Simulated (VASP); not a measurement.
# NaAsF6 (P1) in VASP: notebook

Runs on NaAsF6. Level: PBEsol. Tasks: single point.

Everything below comes from runs of VASP 6.6.1. Logs are shortened: lines on timing, memory, paths and dates and some standing lists are left out, and cuts for length are marked.

## Step 1: The cell of the first run

The typed cell holds 16 atoms: a = 5.130 Å, b = 5.588 Å, c = 7.586 Å, α = 96.65°, β = 90.00°, γ = 90.00°.

## Step 2: Single point, PBEsol

INCAR

```
SYSTEM = NaAsF6
PREC = Accurate
ENCUT = 970
EDIFF = 1E-6
ISMEAR = -1
SIGMA = 0.0689
LREAL = Auto
LASPH = .True.
NELM = 120
ALGO = Normal
ISIF = 2
LWAVE = .False.
LCHARG = .False.
GGA = PS
NBANDS = 80
GGA_COMPAT = .False.
```

KPOINTS

```
Automatic mesh
0
Gamma
  2 2 2
  0.5 0.5 0.5
```

POSCAR

```
NaAsF6
1.0
    5.1303875789      0.0000000000      0.0000000000
    0.0000000000      2.9620306497     -4.7384696114
    0.0000000000      5.9240612994      4.7384696114
Na As F
2 2 12
Direct
   -0.0490588666      0.0223658542      0.4636771153
    0.5345473335      0.4789565340      0.0370423356
    0.0625689570     -0.0155275039     -0.0200671552
    0.4369151386      0.5208772761      0.5197281709
    0.1933590757      0.9955879923      0.1986522072
    0.6097018894      0.5521145259      0.7187052323
    0.1805356780      0.3493962695      0.6017585506
    0.7886717987      0.8506457357      0.0667652205
    0.6048815908      0.2504769092      0.4525778149
    0.2043707193      0.6924265510      0.9577489237
    0.9312701870     -0.0355956627      0.7771355176
    0.2695279799      0.4975886217      0.3197708727
    0.6827862313      0.6595022734      0.4028094802
    0.3335369840      0.0972795460      0.8958234453
    0.2816229725      0.7846043874      0.5896099956
    0.9393296171      0.2832750761      0.0191087729
```

Potentials or basis: VASP PAW PBE potentials, release 64 (Na_sv, As_d, F).

On the command line:

```sh
cat potpaw_PBE.64/Na_sv/POTCAR potpaw_PBE.64/As_d/POTCAR potpaw_PBE.64/F/POTCAR > POTCAR
mpirun -np 1 vasp_std > vasp.out
```

OUTCAR:

```text
SYSTEM = NaAsF6
   PREC = Accurate
   ENCUT = 970
   EDIFF = 1E-6
   ISMEAR = -1
   LREAL = Auto
   LASPH = .True.
   NELM = 120
   ISIF = 2
   GGA = PS

 ion  position               nearest neighbor table
   1  0.951  0.022  0.464-
   2  0.535  0.479  0.037-
   3  0.063  0.984  0.980-  11 1.67  14 1.68   8 1.76  10 1.78  16 1.78   5 1.78
   4  0.437  0.521  0.520-  15 1.70  12 1.73   6 1.74   9 1.76  13 1.77   7 1.78
   5  0.193  0.996  0.199-   3 1.78
   6  0.610  0.552  0.719-   4 1.74
   7  0.181  0.349  0.602-   4 1.78
   8  0.789  0.851  0.067-   3 1.76
   9  0.605  0.250  0.453-   4 1.76
  10  0.204  0.692  0.958-   3 1.78
  11  0.931  0.964  0.777-   3 1.67
  12  0.270  0.498  0.320-   4 1.73
  13  0.683  0.660  0.403-   4 1.77
  14  0.334  0.097  0.896-   3 1.68
  15  0.282  0.785  0.590-   4 1.70
  16  0.939  0.283  0.019-   3 1.78

  LATTYP: Found a simple monoclinic cell.
 ALAT       =     5.5880873139
 B/A-ratio  =     0.9180936680
 C/A-ratio  =     1.3575330505
 COS(beta)  =    -0.1157275816

  Lattice vectors:

 A1 = (   0.0000000000,   2.9620306497,  -4.7384696114)
 A2 = (  -5.1303875789,   0.0000000000,   0.0000000000)
 A3 = (   0.0000000000,   5.9240612994,   4.7384696114)

Analysis of symmetry for initial positions (statically):
=====================================================================
 Subroutine PRICEL returns:
 Original cell was already a primitive cell.

 Routine SETGRP: Setting up the symmetry group for a
 simple monoclinic supercell.

 Subroutine GETGRP returns: Found  1 space group operations
 (whereof  1 operations were pure point group operations)
 out of a pool of  4 trial point group operations.

The static configuration has the point symmetry C_1 .

Analysis of symmetry for dynamics (positions and initial velocities):
=====================================================================
 Subroutine PRICEL returns:
 Original cell was already a primitive cell.

 Routine SETGRP: Setting up the symmetry group for a
 simple monoclinic supercell.

 Subroutine GETGRP returns: Found  1 space group operations
 (whereof  1 operations were pure point group operations)
 out of a pool of  4 trial point group operations.

The dynamic configuration has the point symmetry C_1 .

 Subroutine INISYM returns: Found  1 space group operations
 (whereof  1 operations are pure point group operations),
 and found     1 'primitive' translations

----------------------------------------------------------------------------------------

                                     Primitive cell

  volume of cell :     216.0225

  direct lattice vectors                    reciprocal lattice vectors
     5.130387579  0.000000000  0.000000000     0.194917048  0.000000000  0.000000000
     0.000000000  2.962030650 -4.738469611     0.000000000  0.112535410 -0.140692401
     0.000000000  5.924061299  4.738469611     0.000000000  0.112535410  0.070346200

  length of vectors
     5.130387579  5.588087314  7.586013218     0.194917048  0.180162621  0.132713249

  position of ions in fractional coordinates (direct lattice)
     0.950941133  0.022365854  0.463677115
     0.534547334  0.478956534  0.037042336
     0.062568957  0.984472496  0.979932845
     0.436915139  0.520877276  0.519728171
     0.193359076  0.995587992  0.198652207
     0.609701889  0.552114526  0.718705232
[... 8 lines left out ...]
     0.281622973  0.784604387  0.589609996
     0.939329617  0.283275076  0.019108773

  ion indices of the primitive-cell ions
   primitive index   ion index
                 1           1
                 2           2
                 3           3
                 4           4
                 5           5
                 6           6
[... 8 lines left out ...]
                15          15
                16          16

----------------------------------------------------------------------------------------

 KPOINTS: Automatic mesh

Automatic generation of k-mesh.
 Grid dimensions read from file:
 generate k-points for:    2    2    2

 Generating k-lattice:

  Cartesian coordinates                     Fractional coordinates (reciprocal lattice)
     0.097458524  0.000000000  0.000000000     0.500000000  0.000000000  0.000000000
     0.000000000  0.056267705 -0.070346200     0.000000000  0.500000000  0.000000000
     0.000000000  0.056267705  0.035173100     0.000000000  0.000000000  0.500000000

  Length of vectors
     0.097458524  0.090081311  0.066356624

  Shift w.r.t. Gamma in fractional coordinates (k-lattice)
     0.500000000  0.500000000  0.500000000

 Subroutine IBZKPT returns following result:
 ===========================================

 Found      4 irreducible k-points:

 Following reciprocal coordinates:
            Coordinates               Weight
  0.250000  0.250000  0.250000      2.000000
  0.250000 -0.250000 -0.250000      2.000000
  0.250000 -0.250000  0.250000      2.000000
  0.250000  0.250000 -0.250000      2.000000
   k-points           NKPTS =      4   k-points in BZ     NKDIM =      4   number of bands    NBANDS=     80
   number of dos      NEDOS =    301   number of ions     NIONS =     16
   total plane-waves  NPLWV = 259200
   dimension x,y,z NGX =    54 NGY =   60 NGZ =   80
   dimension x,y,z NGXF=   108 NGYF=  120 NGZF=  160
   ions per type =               2   2  12
   NGX,Y,Z   is equivalent  to a cutoff of  17.50, 17.85, 17.53 a.u.
   NGXF,Y,Z  is equivalent  to a cutoff of  35.00, 35.70, 35.06 a.u.
 SYSTEM =  NaAsF6
   PREC   = accura    normal or accurate (medium, high low for compatibility)
   ISTART =      0    job   : 0-new  1-cont  2-samecut
   ICHARG =      2    charge: 1-file 2-atom 10-const
   ISPIN  =      1    spin polarized calculation?
   LNONCOLLINEAR =      F non collinear calculations
   LSORBIT =      F    spin-orbit coupling
   LASPH  =      T    aspherical Exc in radial PAW
   ENCUT  =  970.0 eV  71.29 Ry    8.44 a.u.  13.03 14.19 19.26*2*pi/ulx,y,z
   NELM   =    120;   NELMIN=  2; NELMDL= -5     # of ELM steps
   EDIFF  = 0.1E-05   stopping-criterion for ELM
   LREAL  =      T    real-space projection
   EDIFFG = 0.1E-04   stopping-criterion for IOM
   NSW    =      0    number of steps for IOM
   IBRION =     -1    ionic relax: 0-MD 1-quasi-New 2-CG
   NFREE  =      0    steps in history (QN), initial steepest desc. (CG)
   ISIF   =      2    stress and relaxation
   ISYM   =      2    0-nonsym 1-usesym 2-fastsym
   POTIM  = 0.5000    time-step for ionic-motion
   TEBEG  =    0.0;   TEEND  =   0.0 temperature during run
   PSTRESS=    0.0 pullay stress
   NELECT =     132.0000    total number of electrons
   NUPDOWN=      -1.0000    fix difference up-down
   EMIN   =  10.00;   EMAX   =-10.00  energy-range for DOS
   EFERMI =   0.00;   METHOD = LEGACY
   ISMEAR =    -1;   SIGMA  =   0.07  broadening in eV -4-tet -1-fermi 0-gaus
   EFERMI_NEDOS =   21; number of points for ismear=-14 and -15
   IALGO  =     38    algorithm
   IMIX   =      4    mixing-type and parameters
     AMIX     =   0.40;   BMIX     =  1.00
     AMIX_MAG =   1.60;   BMIX_MAG =  1.00
  volume/ion in A,a.u.               =      13.50        91.11
  Fermi-wavevector in a.u.,A,eV,Ry     =   1.389205  2.625217 26.257768  1.929892
  Thomas-Fermi vector in A             =   2.513258
   LORBIT       =      0    0 simple, 1 ext, 2 COOP (PROOUT), +10 PAW based schemes
   GGA     = PS    functional components
   LHFCALC =     F    Hartree Fock is set to
   AEXX    =    0.0000 exact exchange contribution
   IVDW    =     0    specifies the selected vdW correction
   LEPSILON=     F    determine dielectric tensor
   LRPA    =     F    only Hartree local field effects (RPA)
 non-spin polarized calculation
  energy-cutoff  :      970.00
  volume of cell :      216.02
 maximum number of plane-waves:     14836
 NGX is ok and might be reduce to    54
   NGX = 27   NGY = 29   NGZ = 39

 number of electron     132.0000003 magnetization

 Free energy of the ion-electron system (eV)
  ---------------------------------------------------
  ext. energy  EPLUGINS =         0.00000000
  ---------------------------------------------------
  free energy    TOTEN  =       -74.11448359 eV

  energy without entropy =      -74.11448359  energy(sigma->0) =      -74.11448359

 E-fermi :  -1.4632     XC(G=0):  -8.9486

 val. band max:       -3.1412053463   @ k =   0.2500  -0.2500   0.2500
 cond. band min:       2.7751260893   @ k =   0.2500  -0.2500   0.2500
 fundamental gap:      5.9163314355
 Fermi energy:        -1.4632045966

 k-point     1 :       0.2500    0.2500    0.2500
  band No.  band energies     occupation
      1     -50.0036      2.00000
      2     -49.9027      2.00000
      3     -38.0194      2.00000
      4     -37.9928      2.00000
      5     -37.9693      2.00000
      6     -37.9337      2.00000
[... 70 lines left out ...]
     77       9.8089      0.00000
     78      10.2282      0.00000

 k-point     2 :       0.2500   -0.2500   -0.2500
  band No.  band energies     occupation
      1     -50.0036      2.00000
      2     -49.9027      2.00000
      3     -38.0194      2.00000
      4     -37.9928      2.00000
      5     -37.9693      2.00000
      6     -37.9337      2.00000
[... 70 lines left out ...]
     77       9.9508      0.00000
     78      10.1732      0.00000

 k-point     3 :       0.2500   -0.2500    0.2500
  band No.  band energies     occupation
      1     -50.0036      2.00000
      2     -49.9027      2.00000
      3     -38.0194      2.00000
      4     -37.9928      2.00000
      5     -37.9693      2.00000
      6     -37.9337      2.00000
[... 70 lines left out ...]
     77       9.8947      0.00000
     78      10.2604      0.00000

 k-point     4 :       0.2500    0.2500   -0.2500
  band No.  band energies     occupation
      1     -50.0036      2.00000
      2     -49.9027      2.00000
      3     -38.0194      2.00000
      4     -37.9928      2.00000
      5     -37.9693      2.00000
      6     -37.9337      2.00000
[... 70 lines left out ...]
     77       9.6552      0.00000
     78      10.0151      0.00000
 [bands above 78 left out]

------------------------ aborting loop because EDIFF is reached ----------------------------------------

  FORCE on cell =-STRESS in cart. coord.  units (eV):
  Direction    XX          YY          ZZ          XY          YZ          ZX
  --------------------------------------------------------------------------------------
  -------------------------------------------------------------------------------------
  Total        4.6734336      4.8927137      0.1071552      0.5507761     -0.2315099      0.1006489
  in kB       34.6615181     36.2878557      0.7947391      4.0849485     -1.7170429      0.7464843
  external PRESSURE =      23.9147043 kB  Pullay stress =       0.0000000 kB

 VOLUME and BASIS-vectors are now :
 -----------------------------------------------------------------------------
  energy-cutoff  :      970.00
  volume of cell :      216.02
      direct lattice vectors                 reciprocal lattice vectors
     5.130387579  0.000000000  0.000000000     0.194917048  0.000000000  0.000000000
     0.000000000  2.962030650 -4.738469611     0.000000000  0.112535410 -0.140692401
     0.000000000  5.924061299  4.738469611     0.000000000  0.112535410  0.070346200

 POSITION                                       TOTAL-FORCE (eV/Angst)
 -----------------------------------------------------------------------------------
      4.87870      2.81310      2.09114         0.181887     -0.100469      0.205135
      2.74244      1.63813     -2.09400         0.116929      0.018257     -0.015012
      0.32100      8.72122     -0.02151        -0.061101      1.248363      2.201274
      2.24154      4.62176     -0.00545         0.172715     -0.640347      0.793479
      0.99201      4.12579     -3.77626        -0.095410      0.412728     -0.697485
      3.12801      5.89303      0.78938         0.012647     -0.253370      0.165511
[... 8 lines left out ...]
      1.44484      5.81691     -0.92397        -0.165890      0.201519     -0.717171
      4.81913      0.95227     -1.25174        -0.206854      0.133413      0.737421
 -----------------------------------------------------------------------------------
    total drift:                               -0.006747     -0.001573     -0.005382

  FREE ENERGIE OF THE ION-ELECTRON SYSTEM (eV)
  ---------------------------------------------------
  free  energy   TOTEN  =       -74.1144835876 eV

  energy  without entropy=      -74.1144835874  energy(sigma->0) =      -74.11448359
```

Run time: 4.3 min. Hardware: 1 thread of AMD EPYC 7R43 (Zen 3), shared host; peak memory 0.55 GiB.

What came out:

| Quantity | Value |
| --- | --- |
| Free energy | -74.1145 eV |
| Pressure | 2.4 GPa |
| Largest force | 2.531 eV/Å |
| Band gap on the k mesh | 5.92 eV |

Forces on the atoms (eV/Å):
```
Na   0.182 -0.100  0.205
Na   0.117  0.018 -0.015
As  -0.061  1.248  2.201
As   0.173 -0.640  0.793
F   -0.095  0.413 -0.697
F    0.013 -0.253  0.166
F    0.577  0.207 -0.282
F   -0.478  0.141 -0.307
F   -0.165 -0.124  0.221
F   -0.303 -0.412 -0.617
F   -1.268 -1.390 -0.573
F   -0.321 -0.554 -0.249
F    0.211  0.659 -0.136
F    1.793  0.453 -0.732
F   -0.166  0.202 -0.717
F   -0.207  0.133  0.737
```

Stress tensor (GPa, compression positive):
```
 3.47  0.41  0.07
 0.41  3.63 -0.17
 0.07 -0.17  0.08
```

Levels at points of the mesh, in eV from the valence-band top:
```
           k point  band 62  band 63  band 64  band 65  band 66  band 67  band 68  band 69  band 70  band 71
(0.25, 0.25, 0.25)    -0.30    -0.23    -0.18    -0.09    -0.01     5.94     6.31     9.74    10.33    11.06
```

Caveat: the k points lie up to 0.61 Å⁻¹ apart; the atoms stand as in a frame of molecular dynamics; the PAW data sets were made with another functional, which shifts forces and pressure a little; a shifted mesh leaves out Γ, where band edges can lie.

[end of part 1 of 2]
